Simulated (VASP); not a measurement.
# ZnSe (Stilleite) (F-43m) in VASP: a series of runs

The runs below take ZnSe (Stilleite) through single point, with PBEsol, PBEsol+D3(BJ).

Program: VASP 6.6.1. These are calculated values, not measurements. Logs are shortened: lines on timing, memory, paths and dates and some standing lists are left out, and cuts for length are marked.

**Experimental background.**

From “Alloy Disordering Effects on the Thermal Conductivity and Energy Gap Temperature Dependence of Cd1−xZnxSe Ternary Crystals Grown by the Bridgman Method”, 2023, pmc:10253836, for a bulk crystal of ZnSe at 300 K: band gap 2.695 ± 0.003 eV (an exciton energy, a little under the gap).

The results are compared with them further down.

## (1) The cell of the first run

Symmetry: F-43m, No. 216, cubic system. Conventional cell: a = 5.580 Å, b = 5.580 Å, c = 5.580 Å, α = 90.00°, β = 90.00°, γ = 90.00°. Se (site symmetry -43m) has 4 Zn at 2.42 Å within 3.2 Å. Within 3.2 Å of Zn (site symmetry -43m) lie 4 Se at 2.42 Å.

## (2) Single point, PBEsol

File INCAR:

```
  PREC = Accurate
  ENCUT = 520
  EDIFF = 1E-6
  ISMEAR = -1
  SIGMA = 0.05
  LREAL = False
  LASPH = True
  NELM = 60
  ALGO = Normal
  ISIF = 2
  LWAVE = False
  LCHARG = False
  GGA = PS
  NBANDS = 16
```

File KPOINTS:

```
Automatic mesh
0
Gamma
  8 8 8
```

File POSCAR:

```
ZnSe
1.0
    0.0000000000      2.7899040241      2.7899040241
    2.7899040241      0.0000000000      2.7899040241
    2.7899040241      2.7899040241      0.0000000000
Se Zn
1 1
Direct
    0.7500000000      0.7500000000      0.7500000000
    0.0000000000      0.0000000000      0.0000000000
```

Potentials or basis: VASP PAW PBE potentials, release 64 (Se, Zn).

Run with:

```sh
$ cat potpaw_PBE.64/Se/POTCAR potpaw_PBE.64/Zn/POTCAR > POTCAR
$ mpirun -np 1 vasp_std > vasp.out
```

OUTCAR:

```text
PREC = Accurate
   ENCUT = 520
   EDIFF = 1E-6
   ISMEAR = -1
   LREAL = False
   LASPH = True
   NELM = 60
   ISIF = 2
   GGA = PS

 ion  position               nearest neighbor table
   1  0.750  0.750  0.750-   2 2.42   2 2.42   2 2.42   2 2.42
   2  0.000  0.000  0.000-   1 2.42   1 2.42   1 2.42   1 2.42

  LATTYP: Found a face centered cubic cell.
 ALAT       =     5.5798080482

  Lattice vectors:

 A1 = (   0.0000000000,   2.7899040241,   2.7899040241)
 A2 = (   2.7899040241,   0.0000000000,   2.7899040241)
 A3 = (   2.7899040241,   2.7899040241,   0.0000000000)

Analysis of symmetry for initial positions (statically):
=====================================================================
 Subroutine PRICEL returns:
 Original cell was already a primitive cell.

 Routine SETGRP: Setting up the symmetry group for a
 face centered cubic supercell.

 Subroutine GETGRP returns: Found 24 space group operations
 (whereof 24 operations were pure point group operations)
 out of a pool of 48 trial point group operations.

The static configuration has the point symmetry T_d .

Analysis of symmetry for dynamics (positions and initial velocities):
=====================================================================
 Subroutine PRICEL returns:
 Original cell was already a primitive cell.

 Routine SETGRP: Setting up the symmetry group for a
 face centered cubic supercell.

 Subroutine GETGRP returns: Found 24 space group operations
 (whereof 24 operations were pure point group operations)
 out of a pool of 48 trial point group operations.

The dynamic configuration has the point symmetry T_d .

 Subroutine INISYM returns: Found 24 space group operations
 (whereof 24 operations are pure point group operations),
 and found     1 'primitive' translations

----------------------------------------------------------------------------------------

                                     Primitive cell

  volume of cell :      43.4308

  direct lattice vectors                    reciprocal lattice vectors
     0.000000000  2.789904024  2.789904024    -0.179217635  0.179217635  0.179217635
     2.789904024  0.000000000  2.789904024     0.179217635 -0.179217635  0.179217635
     2.789904024  2.789904024  0.000000000     0.179217635  0.179217635 -0.179217635

  length of vectors
     3.945520109  3.945520109  3.945520109     0.310414049  0.310414049  0.310414049

  position of ions in fractional coordinates (direct lattice)
     0.750000000  0.750000000  0.750000000
     0.000000000  0.000000000  0.000000000

  ion indices of the primitive-cell ions
   primitive index   ion index
                 1           1
                 2           2

----------------------------------------------------------------------------------------

 KPOINTS: Automatic mesh

Automatic generation of k-mesh.
 Grid dimensions read from file:
 generate k-points for:    8    8    8

 Generating k-lattice:

  Cartesian coordinates                     Fractional coordinates (reciprocal lattice)
    -0.022402204  0.022402204  0.022402204     0.125000000  0.000000000  0.000000000
     0.022402204 -0.022402204  0.022402204     0.000000000  0.125000000  0.000000000
     0.022402204  0.022402204 -0.022402204     0.000000000  0.000000000  0.125000000

  Length of vectors
     0.038801756  0.038801756  0.038801756

  Shift w.r.t. Gamma in fractional coordinates (k-lattice)
     0.000000000  0.000000000  0.000000000

 Subroutine IBZKPT returns following result:
 ===========================================

 Found     29 irreducible k-points:

 Following reciprocal coordinates:
            Coordinates               Weight
  0.000000  0.000000  0.000000      1.000000
  0.125000  0.000000  0.000000      8.000000
  0.250000  0.000000  0.000000      8.000000
  0.375000  0.000000  0.000000      8.000000
  0.500000  0.000000  0.000000      4.000000
  0.125000  0.125000  0.000000      6.000000
[... 16 lines left out ...]
  0.500000  0.250000  0.125000     48.000000
 -0.375000  0.250000  0.125000     24.000000
 [... further k-points ...]
   k-points           NKPTS =     29   k-points in BZ     NKDIM =     29   number of bands    NBANDS=     16
   number of dos      NEDOS =    301   number of ions     NIONS =      2
   total plane-waves  NPLWV =  27000
   dimension x,y,z NGX =    30 NGY =   30 NGZ =   30
   dimension x,y,z NGXF=    60 NGYF=   60 NGZF=   60
   ions per type =               1   1
   NGX,Y,Z   is equivalent  to a cutoff of  12.64, 12.64, 12.64 a.u.
   NGXF,Y,Z  is equivalent  to a cutoff of  25.28, 25.28, 25.28 a.u.
 SYSTEM =  unknown system
   PREC   = accura    normal or accurate (medium, high low for compatibility)
   ISTART =      0    job   : 0-new  1-cont  2-samecut
   ICHARG =      2    charge: 1-file 2-atom 10-const
   ISPIN  =      1    spin polarized calculation?
   LNONCOLLINEAR =      F non collinear calculations
   LSORBIT =      F    spin-orbit coupling
   LASPH  =      T    aspherical Exc in radial PAW
   ENCUT  =  520.0 eV  38.22 Ry    6.18 a.u.   7.34  7.34  7.34*2*pi/ulx,y,z
   NELM   =     60;   NELMIN=  2; NELMDL= -5     # of ELM steps
   EDIFF  = 0.1E-05   stopping-criterion for ELM
   LREAL  =      F    real-space projection
   EDIFFG = 0.1E-04   stopping-criterion for IOM
   NSW    =      0    number of steps for IOM
   IBRION =     -1    ionic relax: 0-MD 1-quasi-New 2-CG
   NFREE  =      0    steps in history (QN), initial steepest desc. (CG)
   ISIF   =      2    stress and relaxation
   ISYM   =      2    0-nonsym 1-usesym 2-fastsym
   POTIM  = 0.5000    time-step for ionic-motion
   TEBEG  =    0.0;   TEEND  =   0.0 temperature during run
   PSTRESS=    0.0 pullay stress
   NELECT =      18.0000    total number of electrons
   NUPDOWN=      -1.0000    fix difference up-down
   EMIN   =  10.00;   EMAX   =-10.00  energy-range for DOS
   EFERMI =   0.00;   METHOD = LEGACY
   ISMEAR =    -1;   SIGMA  =   0.05  broadening in eV -4-tet -1-fermi 0-gaus
   EFERMI_NEDOS =   21; number of points for ismear=-14 and -15
   IALGO  =     38    algorithm
   IMIX   =      4    mixing-type and parameters
     AMIX     =   0.40;   BMIX     =  1.00
     AMIX_MAG =   1.60;   BMIX_MAG =  1.00
  volume/ion in A,a.u.               =      21.72       146.54
  Fermi-wavevector in a.u.,A,eV,Ry     =   1.220580  2.306563 20.270185  1.489817
  Thomas-Fermi vector in A             =   2.355793
   LORBIT       =      0    0 simple, 1 ext, 2 COOP (PROOUT), +10 PAW based schemes
   GGA     = PS    functional components
   LHFCALC =     F    Hartree Fock is set to
   AEXX    =    0.0000 exact exchange contribution
   IVDW    =     0    specifies the selected vdW correction
   LEPSILON=     F    determine dielectric tensor
   LRPA    =     F    only Hartree local field effects (RPA)
 non-spin polarized calculation
  energy-cutoff  :      520.00
  volume of cell :       43.43
 maximum number of plane-waves:      1211
 NGX is ok and might be reduce to    30
   NGX = 15   NGY = 15   NGZ = 15

 number of electron      17.9999984 magnetization

 Free energy of the ion-electron system (eV)
  ---------------------------------------------------
  ext. energy  EPLUGINS =         0.00000000
  ---------------------------------------------------
  free energy    TOTEN  =        -6.76315613 eV

  energy without entropy =       -6.76315612  energy(sigma->0) =       -6.76315612

 E-fermi :   2.6133     XC(G=0):  -9.7410

 val. band max:        1.9008592546   @ k =   0.0000   0.0000   0.0000
 cond. band min:       3.2604130771   @ k =   0.0000   0.0000   0.0000
 fundamental gap:      1.3595538224
 Fermi energy:         2.6133124490

 k-point     1 :       0.0000    0.0000    0.0000
  band No.  band energies     occupation
      1     -11.6991      2.00000
      2      -4.8400      2.00000
      3      -4.8400      2.00000
      4      -4.8400      2.00000
      5      -4.4244      2.00000
      6      -4.4244      2.00000
[... 8 lines left out ...]
     15      13.4270      0.00000
     16      13.4270      0.00000

 k-point     2 :       0.1250    0.0000    0.0000
  band No.  band energies     occupation
      1     -11.5882      2.00000
      2      -4.8375      2.00000
      3      -4.8223      2.00000
      4      -4.8223      2.00000
      5      -4.4261      2.00000
      6      -4.4261      2.00000
[... 8 lines left out ...]
     15      12.5642      0.00000
     16      12.7021      0.00000

 k-point     3 :       0.2500    0.0000    0.0000
  band No.  band energies     occupation
      1     -11.2982      2.00000
      2      -4.7911      2.00000
      3      -4.7835      2.00000
      4      -4.7835      2.00000
      5      -4.4246      2.00000
      6      -4.4246      2.00000
[... 8 lines left out ...]
     15      12.3203      0.00000
     16      12.5088      0.00000

 k-point     4 :       0.3750    0.0000    0.0000
  band No.  band energies     occupation
      1     -10.9690      2.00000
      2      -4.7528      2.00000
      3      -4.7528      2.00000
      4      -4.5920      2.00000
      5      -4.4124      2.00000
      6      -4.4124      2.00000
[... 8 lines left out ...]
     15      13.5063      0.00000
     16      13.5063      0.00000
[... 324 lines left out ...]
 k-point    22 :       0.3750    0.2500    0.1250
  band No.  band energies     occupation
      1     -11.0704      2.00000
      2      -4.8127      2.00000
      3      -4.7281      2.00000
      4      -4.7032      2.00000
      5      -4.4426      2.00000
      6      -4.3964      2.00000
[... 8 lines left out ...]
     15      14.2538      0.00000
     16      15.4722      0.00000

 k-point    23 :       0.5000    0.2500    0.1250
  band No.  band energies     occupation
      1     -10.7944      2.00000
      2      -4.7429      2.00000
      3      -4.7019      2.00000
      4      -4.5716      2.00000
      5      -4.4121      2.00000
      6      -4.3601      2.00000
[... 8 lines left out ...]
     15      14.6046      0.00000
     16      15.6640      0.00000

 k-point    24 :      -0.3750    0.2500    0.1250
  band No.  band energies     occupation
      1     -10.6706      2.00000
      2      -4.7313      2.00000
      3      -4.6847      2.00000
      4      -4.4669      2.00000
      5      -4.4177      2.00000
      6      -4.1927      2.00000
[... 8 lines left out ...]
     15      14.6885      0.00000
     16      15.5790      0.00000

 [... further k-points ...]

------------------------ aborting loop because EDIFF is reached ----------------------------------------

  FORCE on cell =-STRESS in cart. coord.  units (eV):
  Direction    XX          YY          ZZ          XY          YZ          ZX
  --------------------------------------------------------------------------------------
  -------------------------------------------------------------------------------------
  Total        0.6214540      0.6214540      0.6214540      0.0000000     -0.0000000     -0.0000000
  in kB       22.9256577     22.9256577     22.9256577      0.0000000     -0.0000000     -0.0000000
  external PRESSURE =      22.9256577 kB  Pullay stress =       0.0000000 kB

 VOLUME and BASIS-vectors are now :
 -----------------------------------------------------------------------------
  energy-cutoff  :      520.00
  volume of cell :       43.43
      direct lattice vectors                 reciprocal lattice vectors
     0.000000000  2.789904024  2.789904024    -0.179217635  0.179217635  0.179217635
     2.789904024  0.000000000  2.789904024     0.179217635 -0.179217635  0.179217635
     2.789904024  2.789904024  0.000000000     0.179217635  0.179217635 -0.179217635

 POSITION                                       TOTAL-FORCE (eV/Angst)
 -----------------------------------------------------------------------------------
      4.18486      4.18486      4.18486        -0.000000     -0.000000     -0.000000
      0.00000      0.00000      0.00000         0.000000      0.000000      0.000000
 -----------------------------------------------------------------------------------
    total drift:                               -0.000001     -0.000001     -0.000001

  FREE ENERGIE OF THE ION-ELECTRON SYSTEM (eV)
  ---------------------------------------------------
  free  energy   TOTEN  =        -6.7631561317 eV

  energy  without entropy=       -6.7631561177  energy(sigma->0) =       -6.76315612
```

It took 40 s on 1 thread of AMD EPYC 7R13, shared host; peak memory 0.14 GiB.

Results:

| Property | Result |
| --- | --- |
| Free energy | -6.7632 eV |
| Pressure | 2.3 GPa |
| Band gap on the k mesh | 1.36 eV, direct |

Caveat: the PAW data sets were made with another functional, which shifts forces and pressure a little.

## (3) Single point, PBEsol+D3(BJ)

This run uses another cell than the first one, of 21.67 Å³/atom, 0.998 times its volume.

File INCAR:

```
PREC = Accurate
ENCUT = 520
EDIFF = 1E-6
ISMEAR = -1
SIGMA = 0.05
LREAL = False
LASPH = True
NELM = 100
ALGO = Normal
ISIF = 2
LWAVE = False
LCHARG = False
GGA = PS
IVDW = 12
NBANDS = 16
```

KPOINTS is that of step 2.

File POSCAR:

```
ZnSe
1.0
    0.0000000000      2.7877595740      2.7877595740
    2.7877595740      0.0000000000      2.7877595740
    2.7877595740      2.7877595740      0.0000000000
Se Zn
1 1
Direct
    0.7500000000      0.7500000000      0.7500000000
    0.0000000000      0.0000000000      0.0000000000
```

Potentials or basis: VASP PAW PBE potentials, release 64 (Se, Zn).

Run with:

```sh
$ cat potpaw_PBE.64/Se/POTCAR potpaw_PBE.64/Zn/POTCAR > POTCAR
$ mpirun -np 1 vasp_std > vasp.out
```

OUTCAR:

```text
PREC = Accurate
   ENCUT = 520
   EDIFF = 1E-6
   ISMEAR = -1
   LREAL = False
   LASPH = True
   NELM = 100
   ISIF = 2
   GGA = PS
   IVDW = 12
 IVDW          = 12

 ion  position               nearest neighbor table
   1  0.750  0.750  0.750-   2 2.41   2 2.41   2 2.41   2 2.41
   2  0.000  0.000  0.000-   1 2.41   1 2.41   1 2.41   1 2.41

  LATTYP: Found a face centered cubic cell.
 ALAT       =     5.5755191480

  Lattice vectors:

 A1 = (   0.0000000000,   2.7877595740,   2.7877595740)
 A2 = (   2.7877595740,   0.0000000000,   2.7877595740)
 A3 = (   2.7877595740,   2.7877595740,   0.0000000000)

Analysis of symmetry for initial positions (statically):
=====================================================================
 Subroutine PRICEL returns:
 Original cell was already a primitive cell.

 Routine SETGRP: Setting up the symmetry group for a
 face centered cubic supercell.

 Subroutine GETGRP returns: Found 24 space group operations
 (whereof 24 operations were pure point group operations)
 out of a pool of 48 trial point group operations.

The static configuration has the point symmetry T_d .

Analysis of symmetry for dynamics (positions and initial velocities):
[... 162 lines left out ...]
 cond. band min:       3.2908587668   @ k =   0.0000   0.0000   0.0000
 fundamental gap:      1.3690491761
 Fermi energy:         2.6388713757

 k-point     1 :       0.0000    0.0000    0.0000
  band No.  band energies     occupation
      1     -11.6943      2.00000
      2      -4.8288      2.00000
      3      -4.8288      2.00000
      4      -4.8288      2.00000
      5      -4.4109      2.00000
      6      -4.4109      2.00000
[... 433 lines left out ...]
      3      -4.6727      2.00000
      4      -4.4539      2.00000
      5      -4.4042      2.00000
      6      -4.1781      2.00000
[... 8 lines left out ...]
     15      14.7174      0.00000
     16      15.6112      0.00000

 [... further k-points ...]

------------------------ aborting loop because EDIFF is reached ----------------------------------------

 Edisp (eV)   -0.59696

 E8    (eV) :    -0.3815

  FORCE on cell =-STRESS in cart. coord.  units (eV):
  Direction    XX          YY          ZZ          XY          YZ          ZX
  --------------------------------------------------------------------------------------
  -------------------------------------------------------------------------------------
  Total       0.08016     0.08016     0.08016     0.00000     0.00000     0.00000
  in kB       2.96414     2.96414     2.96414     0.00000     0.00000     0.00000
  external pressure =        2.96 kB  Pullay stress =        0.00 kB

 VOLUME and BASIS-vectors are now :
 -----------------------------------------------------------------------------
  energy-cutoff  :      520.00
  volume of cell :       43.33
      direct lattice vectors                 reciprocal lattice vectors
     0.000000000  2.787759574  2.787759574    -0.179355496  0.179355496  0.179355496
     2.787759574  0.000000000  2.787759574     0.179355496 -0.179355496  0.179355496
     2.787759574  2.787759574  0.000000000     0.179355496  0.179355496 -0.179355496

 POSITION                                       TOTAL-FORCE (eV/Angst)
 -----------------------------------------------------------------------------------
      4.18164      4.18164      4.18164         0.000000      0.000000      0.000000
      0.00000      0.00000      0.00000        -0.000000     -0.000000     -0.000000
 -----------------------------------------------------------------------------------
    total drift:                               -0.000001     -0.000001     -0.000001

  FREE ENERGIE OF THE ION-ELECTRON SYSTEM (eV)
  ---------------------------------------------------
  free  energy   TOTEN  =        -7.3586192676 eV

  energy  without entropy=       -7.3586192548  energy(sigma->0) =       -7.35861926
```

OSZICAR:

```text
N       E                     dE             d eps       ncg     rms          rms(c)
DAV:   1     0.864714865994E+02    0.86471E+02   -0.88246E+03   928   0.129E+03
DAV:   2    -0.191201867327E+01   -0.88384E+02   -0.83060E+02  1064   0.248E+02
DAV:   3    -0.702992372416E+01   -0.51179E+01   -0.50999E+01  1128   0.596E+01
DAV:   4    -0.706912512409E+01   -0.39201E-01   -0.39198E-01  1120   0.567E+00
DAV:   5    -0.706930047430E+01   -0.17535E-03   -0.17535E-03  1136   0.341E-01    0.513E+00
DAV:   6    -0.678503076665E+01    0.28427E+00   -0.63630E-01  1224   0.279E+01    0.395E+00
DAV:   7    -0.676463810553E+01    0.20393E-01   -0.17274E-01  1104   0.400E+00    0.172E+00
DAV:   8    -0.676184274084E+01    0.27954E-02   -0.42303E-03  1248   0.729E-01    0.443E-01
DAV:   9    -0.676162273468E+01    0.22001E-03   -0.88093E-04  1056   0.316E-01    0.639E-02
DAV:  10    -0.676167013860E+01   -0.47404E-04   -0.20771E-04  1272   0.168E-01    0.215E-02
DAV:  11    -0.676166311797E+01    0.70206E-05   -0.31510E-05  1176   0.726E-02    0.537E-03
DAV:  12    -0.676166322423E+01   -0.10626E-06   -0.48945E-06  1168   0.146E-02
   1 F= -.73586193E+01 E0= -.73586193E+01  d E =-.127785E-07
```

stdout:

```text
POSCAR found type information on POSCAR SeZn
 POSCAR found :  2 types and       2 ions
 scaLAPACK will be used
 -----------------------------------------------------------------------------
|                                                                             |
|                                                                             |
|     You enforced a specific xc type in the INCAR file but a different       |
|     I HOPE YOU KNOW WHAT YOU ARE DOING!                                     |
|                                                                             |
 -----------------------------------------------------------------------------

 LDA part: xc-table for (Slater+PW92), standard interpolation
 POSCAR, INCAR and KPOINTS ok, starting setup
 FFT: planning ... GRIDC
 FFT: planning ... GRID_SOFT
 FFT: planning ... GRID
 WAVECAR not read
 entering main loop
```

Wall time 40 s (1 thread of AMD EPYC 7R13, shared host); peak memory 0.16 GiB.

What came out:

| Quantity | Value |
| --- | --- |
| Free energy | -7.3586 eV |
| Pressure | 0.3 GPa |
| Band gap on the k mesh | 1.37 eV, direct |
| Dispersion energy per atom | -0.298 eV |

Caveat: the PAW data sets were made with another functional, which shifts forces and pressure a little.

[end of part 1 of 2]
